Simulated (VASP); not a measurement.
# MgO (Periclase) (Immm) in VASP: notebook

MgO (Periclase) is run at these levels: LDA; tasks: vibrations by perturbation theory.

All numbers are computed with VASP 6.6.1; they aren't measurements. Logs are shortened: lines on timing, memory, paths and dates and some standing lists are left out, and cuts for length are marked.

### Step 1. The cell of the first run

The structure is orthorhombic, space group Immm (No. 71). The conventional cell has a = 2.824 Å, b = 2.956 Å, c = 4.203 Å, α = 90.00°, β = 90.00°, γ = 90.00°. Within 2.7 Å of O (site symmetry mmm) lie 6 Mg at 2.04 to 2.10 Å. Mg (site symmetry mmm) has 6 O at 2.04 to 2.10 Å within 2.7 Å.

### Step 2. Vibrations by perturbation theory, LDA (zone-centre modes at uniaxial strain -4.0 %)

The input, INCAR:

```
SYSTEM = MgO
PREC     = Accurate       ! precision mode
ENCUT    = 520            ! plane-wave cutoff, eV
EDIFF    = 1E-8           ! SCF threshold, eV
ISMEAR   = 0              ! smearing method
SIGMA    = 0.01           ! smearing width, eV
LREAL    = .False.        ! projectors in reciprocal space
LASPH    = .True.         ! aspherical terms in the spheres
NELM     = 60             ! most SCF steps
ALGO     = Normal         ! electronic algorithm
ISIF     = 2              ! what is computed and relaxed
LWAVE    = .False.        ! write WAVECAR
LCHARG   = .False.        ! write CHGCAR
GGA      = CA             ! functional
NBANDS   = 11             ! bands
IBRION   = 8              ! ionic algorithm
NSW      = 1              ! ionic steps
```

The input, KPOINTS:

```
Automatic mesh
0
Gamma
  12 12 12
  0 0 0
```

The input, POSCAR:

```
MgO
1.0
   -0.0465516753      2.0436617576      2.1015183820
    2.0436617576     -0.0465516753      2.1015183820
    1.9971100823      1.9971100823      0.0000000000
O Mg
1 1
Direct
    0.5000000000      0.5000000000      0.5000000000
    0.0000000000      0.0000000000      0.0000000000
```

Potentials or basis: VASP PAW LDA potentials, release 64 (O, Mg).

On the command line:

```
cat potpaw_LDA.64/O/POTCAR potpaw_LDA.64/Mg/POTCAR > POTCAR
mpirun -np 1 vasp_std > vasp.out
```

OUTCAR:

```text
SYSTEM = MgO
   PREC = Accurate
   ENCUT = 520
   EDIFF = 1E-8
   ISMEAR = 0
   LREAL = .False.
   LASPH = .True.
   NELM = 60
   ISIF = 2
   GGA = CA
   IBRION = 8
   NSW = 1

 ion  position               nearest neighbor table
   1  0.500  0.500  0.500-   2 2.04   2 2.04   2 2.04   2 2.04   2 2.10   2 2.10
   2  0.000  0.000  0.000-   1 2.04   1 2.04   1 2.04   1 2.04   1 2.10   1 2.10

  LATTYP: Found a body centered orthorhombic cell.
 ALAT       =     2.8243401639
 B/A-ratio  =     1.0466190379
 C/A-ratio  =     1.4881482116

  Lattice vectors:

 A1 = (   0.0465516753,  -2.0436617576,  -2.1015183820)
 A2 = (  -0.0465516753,   2.0436617576,  -2.1015183820)
 A3 = (   2.0436617576,  -0.0465516753,   2.1015183820)

Analysis of symmetry for initial positions (statically):
=====================================================================
 Subroutine PRICEL returns:
 Original cell was already a primitive cell.

 Routine SETGRP: Setting up the symmetry group for a
 body centered orthorhombic supercell.

 Subroutine GETGRP returns: Found  8 space group operations
 (whereof  8 operations were pure point group operations)
 out of a pool of  8 trial point group operations.

The static configuration has the point symmetry D_2h.

Analysis of symmetry for dynamics (positions and initial velocities):
=====================================================================
 Subroutine PRICEL returns:
 Original cell was already a primitive cell.

 Routine SETGRP: Setting up the symmetry group for a
 body centered orthorhombic supercell.

 Subroutine GETGRP returns: Found  8 space group operations
 (whereof  8 operations were pure point group operations)
 out of a pool of  8 trial point group operations.

The dynamic configuration has the point symmetry D_2h.

 Subroutine INISYM returns: Found  8 space group operations
 (whereof  8 operations are pure point group operations),
 and found     1 'primitive' translations

----------------------------------------------------------------------------------------

                                     Primitive cell

  volume of cell :      17.5451

  direct lattice vectors                    reciprocal lattice vectors
    -0.046551675  2.043661758  2.101518382    -0.239210021  0.239210021  0.237923210
     2.043661758 -0.046551675  2.101518382     0.239210021 -0.239210021  0.237923210
     1.997110082  1.997110082  0.000000000     0.250361762  0.250361762 -0.237923210

  length of vectors
     2.931740089  2.931740089  2.824340164     0.413582305  0.413582305  0.426578807

  position of ions in fractional coordinates (direct lattice)
     0.500000000  0.500000000  0.500000000
     0.000000000  0.000000000  0.000000000

  ion indices of the primitive-cell ions
   primitive index   ion index
                 1           1
                 2           2

----------------------------------------------------------------------------------------

 KPOINTS: Automatic mesh

Automatic generation of k-mesh.
 Grid dimensions read from file:
 generate k-points for:   12   12   12

 Generating k-lattice:

  Cartesian coordinates                     Fractional coordinates (reciprocal lattice)
    -0.019934168  0.019934168  0.019826934     0.083333333 -0.000000000  0.000000000
     0.019934168 -0.019934168  0.019826934    -0.000000000  0.083333333  0.000000000
     0.020863480  0.020863480 -0.019826934     0.000000000  0.000000000  0.083333333

  Length of vectors
     0.034465192  0.034465192  0.035548234

[... 80 lines left out ...]
   AEXX    =    0.0000 exact exchange contribution
   IVDW    =     0    specifies the selected vdW correction
   LEPSILON=     F    determine dielectric tensor
   LRPA    =     F    only Hartree local field effects (RPA)
 non-spin polarized calculation
 Gauss-broadening in eV      SIGMA  =   0.01
  energy-cutoff  :      520.00
  volume of cell :       17.55
 maximum number of plane-waves:       495
 NGX is ok and might be reduce to    24
   NGX = 11   NGY = 11   NGZ = 11

--------------------------------------- Ionic step        1  -------------------------------------------

 number of electron       8.0000000 magnetization

 Free energy of the ion-electron system (eV)
  ---------------------------------------------------
  ext. energy  EPLUGINS =         0.00000000
  ---------------------------------------------------
  free energy    TOTEN  =       -13.41634364 eV

  energy without entropy =      -13.41634364  energy(sigma->0) =      -13.41634364

 E-fermi :   3.7131     XC(G=0): -11.8976

 val. band max:        3.5618742550   @ k =   0.0000   0.0000   0.0000
 cond. band min:       8.6360205508   @ k =   0.0000   0.0000   0.0000
 fundamental gap:      5.0741462958
 Fermi energy:         3.7131236412

 k-point     1 :       0.0000    0.0000    0.0000
  band No.  band energies     occupation
      1     -13.9665      2.00000
      2       3.1737      2.00000
      3       3.4055      2.00000
      4       3.5619      2.00000
      5       8.6360      0.00000
      6      18.6634      0.00000
      7      19.0753      0.00000
      8      20.0823      0.00000
      9      23.3943      0.00000
     10      24.7107      0.00000
     11      25.6803      0.00000
[... 309 lines left out ...]
 k-point    24 :      -0.4167    0.1667    0.0000
  band No.  band energies     occupation
      1     -12.4105      2.00000
      2      -1.2707      2.00000
      3       1.5771      2.00000
      4       2.7827      2.00000
      5      12.8658      0.00000
      6      15.9230      0.00000
      7      18.0263      0.00000
      8      21.6112      0.00000
      9      24.0277      0.00000
     10      26.7499      0.00000
     11      28.1595      0.00000

 [... further k-points ...]
[... 5 lines left out ...]
  --------------------------------------------------------------------------------------
  -------------------------------------------------------------------------------------
  Total        0.6203549      0.6203549     -0.2095832      0.8302355      0.0000000      0.0000000
  in kB       56.6493525     56.6493525    -19.1386490     75.8151574      0.0000000      0.0000000
  external PRESSURE =      31.3866853 kB  Pullay stress =       0.0000000 kB

 VOLUME and BASIS-vectors are now :
 -----------------------------------------------------------------------------
  energy-cutoff  :      520.00
  volume of cell :       17.55
      direct lattice vectors                 reciprocal lattice vectors
    -0.046551675  2.043661758  2.101518382    -0.239210021  0.239210021  0.237923210
     2.043661758 -0.046551675  2.101518382     0.239210021 -0.239210021  0.237923210
     1.997110082  1.997110082  0.000000000     0.250361762  0.250361762 -0.237923210

 POSITION                                       TOTAL-FORCE (eV/Angst)
 -----------------------------------------------------------------------------------
      1.99711      1.99711      2.10152        -0.000000     -0.000000      0.000000
      0.00000      0.00000      0.00000         0.000000      0.000000     -0.000000
 -----------------------------------------------------------------------------------
    total drift:                               -0.000000     -0.000000      0.000000

  FREE ENERGIE OF THE ION-ELECTRON SYSTEM (eV)
  ---------------------------------------------------
  free  energy   TOTEN  =       -13.4163436413 eV

  energy  without entropy=      -13.4163436413  energy(sigma->0) =      -13.41634364

[... ionic steps 2 to 3 ...]

--------------------------------------- Ionic step        4  -------------------------------------------

------------------------ aborting loop because EDIFF is reached ----------------------------------------
[... 11 lines left out ...]
[... ionic steps 8 to 8 ...]

--------------------------------------- Ionic step        9  -------------------------------------------

 Free energy of the ion-electron system (eV)
  ---------------------------------------------------
  ---------------------------------------------------
  free energy    TOTEN  =        -0.00206705 eV

  energy without entropy =       -0.00206705

------------------------ aborting loop because EDIFF is reached ----------------------------------------

 INTERNAL STRAIN TENSOR  FOR ION    2  DIRECTION 3   (eV/Angst):
 -----------------------------------------------------------------------------
     0.00074 -0.00010  0.00000
    -0.00010  0.00074  0.00000
     0.00000  0.00000 -0.00163

 INTERNAL STRAIN TENSOR FOR ION    2 for displacements in x,y,z  (eV/Angst):
          X           Y           Z          XY          YZ          ZX
  --------------------------------------------------------------------------------
  x     0.00000     0.00000     0.00000     0.00000     0.00000     0.00000
  y     0.00000     0.00000     0.00000     0.00000     0.00000     0.00000
  z     0.00000     0.00000     0.00000     0.00000     0.00000     0.00000

 SECOND DERIVATIVES (NOT SYMMETRIZED)
 ------------------------------------
               1X          1Y          1Z          2X          2Y          2Z
  1X    -7.837078    0.182149    0.000000    7.837078   -0.182149   -0.000000
  1Y     0.182149   -7.837078    0.000000   -0.182149    7.837078   -0.000000
  1Z     0.000000    0.000000   -4.867461   -0.000000   -0.000000    4.867461
  2X     7.840105   -0.171966   -0.000000   -7.840105    0.171966    0.000000
  2Y    -0.171966    7.840105   -0.000000    0.171966   -7.840105    0.000000
  2Z    -0.000000   -0.000000    4.864155    0.000000    0.000000   -4.864155

 Eigenvectors and eigenvalues of the dynamical matrix
 ----------------------------------------------------

   1 f  =   14.249897 THz    89.534745 2PiTHz  475.325406 cm-1    58.932813 meV
             X         Y         Z           dx          dy          dz
      1.997110  1.997110  2.101518     0.549200   -0.549200    0.000000
      0.000000  0.000000  0.000000    -0.445398    0.445398   -0.000000
[... 21 lines left out ...]
   6 f/i=    0.005876 THz     0.036923 2PiTHz    0.196019 cm-1     0.024303 meV
             X         Y         Z           dx          dy          dz
      1.997110  1.997110  2.101518     0.445750    0.445750   -0.000000
      0.000000  0.000000  0.000000     0.548914    0.548914   -0.000000

--------------------------------------------------------------------------------------------------------

 ELASTIC MODULI CONTR FROM IONIC RELAXATION (kBar)
 Direction    XX          YY          ZZ          XY          YZ          ZX
 --------------------------------------------------------------------------------
 XX           0.0000      0.0000      0.0000      0.0000      0.0000      0.0000
 YY           0.0000      0.0000      0.0000      0.0000      0.0000      0.0000
 ZZ           0.0000      0.0000      0.0000      0.0000      0.0000      0.0000
 XY           0.0000      0.0000      0.0000      0.0000      0.0000      0.0000
 YZ           0.0000      0.0000      0.0000      0.0000      0.0000      0.0000
 ZX           0.0000      0.0000      0.0000      0.0000      0.0000      0.0000
 --------------------------------------------------------------------------------
```

Wall time 3.8 min (1 thread of AMD EPYC 9R45 (Zen 5), shared host); peak memory 0.38 GiB.

What came out:

```yaml
Highest_phonon_frequency_at_Γ_LO-TO_splitting_left_out: 475 cm⁻¹
```

Phonon frequencies in cm⁻¹ (negative: imaginary):
```tsv
q point	frequencies
(0.000, 0.000, 0.000)	0 0 0 370 465 475
```

Caveat: the cell differs from its parent crystal (zone-centre modes at uniaxial strain -4.0 %); the cell wasn't relaxed at this level first, which shifts response properties.

### Step 3. Vibrations by perturbation theory, LDA (zone-centre modes at uniaxial strain +2.0 %)

The input, INCAR:

```
SYSTEM = MgO
  PREC = Accurate
  ENCUT = 520
  EDIFF = 1E-8
  ISMEAR = 0
  SIGMA = 0.01
  LREAL = .False.
  LASPH = .True.
  NELM = 80
  ALGO = Normal
  ISIF = 2
  LWAVE = .False.
  LCHARG = .False.
  NBANDS = 11
  IBRION = 8
  NSW = 1
```

KPOINTS is that of step 2.

The input, POSCAR:

```
MgO
1.0
    0.0222968540      2.0996326083      2.0688669337
    2.0996326083      0.0222968540      2.0688669337
    2.1219294623      2.1219294623     -0.0000000001
O Mg
1 1
Direct
    0.5000000000      0.5000000000      0.5000000000
    0.0000000000      0.0000000000      0.0000000000
```

Potentials or basis: VASP PAW LDA potentials, release 64 (O, Mg).

On the command line:

```
cat potpaw_LDA.64/O/POTCAR potpaw_LDA.64/Mg/POTCAR > POTCAR
mpirun -np 1 vasp_std > vasp.out
```

OUTCAR:

```text
SYSTEM = MgO
   PREC = Accurate
   ENCUT = 520
   EDIFF = 1E-8
   ISMEAR = 0
   LREAL = .False.
   LASPH = .True.
   NELM = 80
   ISIF = 2
   IBRION = 8
   NSW = 1

 ion  position               nearest neighbor table
   1  0.500  0.500  0.500-   2 2.07   2 2.07   2 2.10   2 2.10   2 2.10   2 2.10
   2  0.000  0.000  0.000-   1 2.07   1 2.07   1 2.10   1 2.10   1 2.10   1 2.10

  LATTYP: Found a body centered orthorhombic cell.
 ALAT       =     2.9377963973
 B/A-ratio  =     1.0214667792
 C/A-ratio  =     1.4084481386

[... 605 lines left out ...]
  1X    -5.221112   -0.028345    0.000000    5.221112    0.028345   -0.000000
  1Y    -0.028345   -5.221112    0.000000    0.028345    5.221112   -0.000000
  1Z     0.000000    0.000000   -6.731097   -0.000000   -0.000000    6.731097
  2X     5.205509    0.025768   -0.000000   -5.205509   -0.025768    0.000000
  2Y     0.025768    5.205509   -0.000000   -0.025768   -5.205509    0.000000
  2Z    -0.000000   -0.000000    6.724260    0.000000    0.000000   -6.724260

 Eigenvectors and eigenvalues of the dynamical matrix
 ----------------------------------------------------

   1 f  =   13.055026 THz    82.027148 2PiTHz  435.468796 cm-1    53.991225 meV
             X         Y         Z           dx          dy          dz
      2.121929  2.121929  2.068867    -0.000000   -0.000000    0.776705
      0.000000  0.000000  0.000000     0.000000    0.000000   -0.629865
[... 21 lines left out ...]
   6 f/i=    0.009777 THz     0.061428 2PiTHz    0.326113 cm-1     0.040433 meV
             X         Y         Z           dx          dy          dz
      2.121929  2.121929  2.068867     0.445052    0.445052   -0.000000
      0.000000  0.000000  0.000000     0.549480    0.549480   -0.000000

--------------------------------------------------------------------------------------------------------

 ELASTIC MODULI CONTR FROM IONIC RELAXATION (kBar)
 Direction    XX          YY          ZZ          XY          YZ          ZX
 --------------------------------------------------------------------------------
 XX           0.0000      0.0000      0.0000      0.0000      0.0000      0.0000
 YY           0.0000      0.0000      0.0000      0.0000      0.0000      0.0000
 ZZ           0.0000      0.0000      0.0000      0.0000      0.0000      0.0000
 XY           0.0000      0.0000      0.0000      0.0000      0.0000      0.0000
 YZ           0.0000      0.0000      0.0000      0.0000      0.0000      0.0000
 ZX           0.0000      0.0000      0.0000      0.0000      0.0000      0.0000
 --------------------------------------------------------------------------------
```

OSZICAR:

```text
N       E                     dE             d eps       ncg     rms          rms(c)
DAV:   1     0.100974389088E+02    0.10097E+02   -0.46579E+03  7304   0.648E+02
DAV:   2    -0.145402435191E+02   -0.24638E+02   -0.24012E+02  7117   0.132E+02
DAV:   3    -0.150135231396E+02   -0.47328E+00   -0.47295E+00  7371   0.155E+01
[... 59 lines left out ...]
RMM:   5    -0.214331241202E-02   -0.56341E-06   -0.12441E-07 10034   0.255E-03    0.311E-04
RMM:   6    -0.214334956913E-02   -0.37157E-07   -0.70532E-10 10117   0.178E-04    0.131E-04
RMM:   7    -0.214329689065E-02    0.52678E-07   -0.38144E-10 10221   0.116E-04    0.122E-05
RMM:   8    -0.214331156350E-02   -0.14673E-07   -0.16146E-10 10418   0.154E-05    0.294E-06
RMM:   9    -0.214330976895E-02    0.17945E-08   -0.16321E-10  9833   0.778E-06    0.376E-07
 Linear response finished
```

It took 3.7 min on 1 thread of AMD EPYC 9R45 (Zen 5), shared host; peak memory 0.4 GiB.

Results:

```yaml
Highest_phonon_frequency_at_Γ_LO-TO_splitting_left_out: 435 cm⁻¹
```

Phonon frequencies in cm⁻¹ (negative: imaginary):
```csv
q point,frequencies
"(0.000, 0.000, 0.000)",0 0 0 382 384 435
```

Caveat: the cell differs from its parent crystal (zone-centre modes at uniaxial strain +2.0 %); the cell wasn't relaxed at this level first, which shifts response properties.
